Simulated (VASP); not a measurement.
Crystal: LiRh.

```
Rh Li
1.0
     2.65230    0.00000    0.00000
    -1.32615    2.29696    0.00000
     0.00000    0.00000    4.32660
Rh Li
1 1
Cartesian
  1.3262 0.7657 0.0000
  0.0000 0.0000 2.1633
```

The cell comes from a database or a generator and needn't be the stable form of this composition.

* Program: VASP 6.6.1
* Task: relaxation of cell and atoms
* Functional: LAK
* Potentials or basis: VASP PAW PBE potentials, release 64 (Rh_pv, Li_sv)
* Cutoff: 600 eV
* k mesh: 11 × 11 × 6
* Occupations: fermi-dirac, width 0.05 eV
* Spin: no spin polarisation

At the start: pressure 4.6 GPa; volume 13.18 Å³/atom.

Question: Where does the relaxation end?

Answer: Over 6 steps the energy falls by 8.0 meV/atom and the volume is 13.65 Å³/atom (+3.5 %); space group P-6m2 (No. 187, to 0.05 Å).

Step by step:
```csv
step,energy change (eV),largest force (eV/Å),pressure (GPa),volume (Å³)
1,0.0000,0.0000,4.57,26.36
2,-0.0121,0.0000,-2.04,27.82
3,-0.0159,0.0000,-0.06,27.31
4,-0.0159,0.0000,0.06,27.28
5,-0.0159,0.0000,0.14,27.26
6,-0.0160,0.0000,0.08,27.29
```

Final structure:
```
Rh Li
1.0
     2.69221    0.00000    0.00000
    -1.34611    2.33152    0.00000
     0.00000    0.00000    4.34782
Rh Li
1 1
Direct
  0.66667 0.33333 0.00000
  0.00000 0.00000 0.50000
```

Caveat: the cutoff is under 1.25 times the usual one of these potentials, so pressure, stress and relaxed cells hold a basis-set (Pulay) error; the PAW data sets were made with another functional, which shifts forces and pressure a little.

Time and hardware: the LAK cell relaxation behind this (2 atoms in its input) took 5.9 min of wall time on one MPI rank of Intel Xeon 6975P-C (Granite Rapids). Command: `mpirun -np 1 vasp_std > vasp.out`. The host was shared with other jobs, which can slow a run.
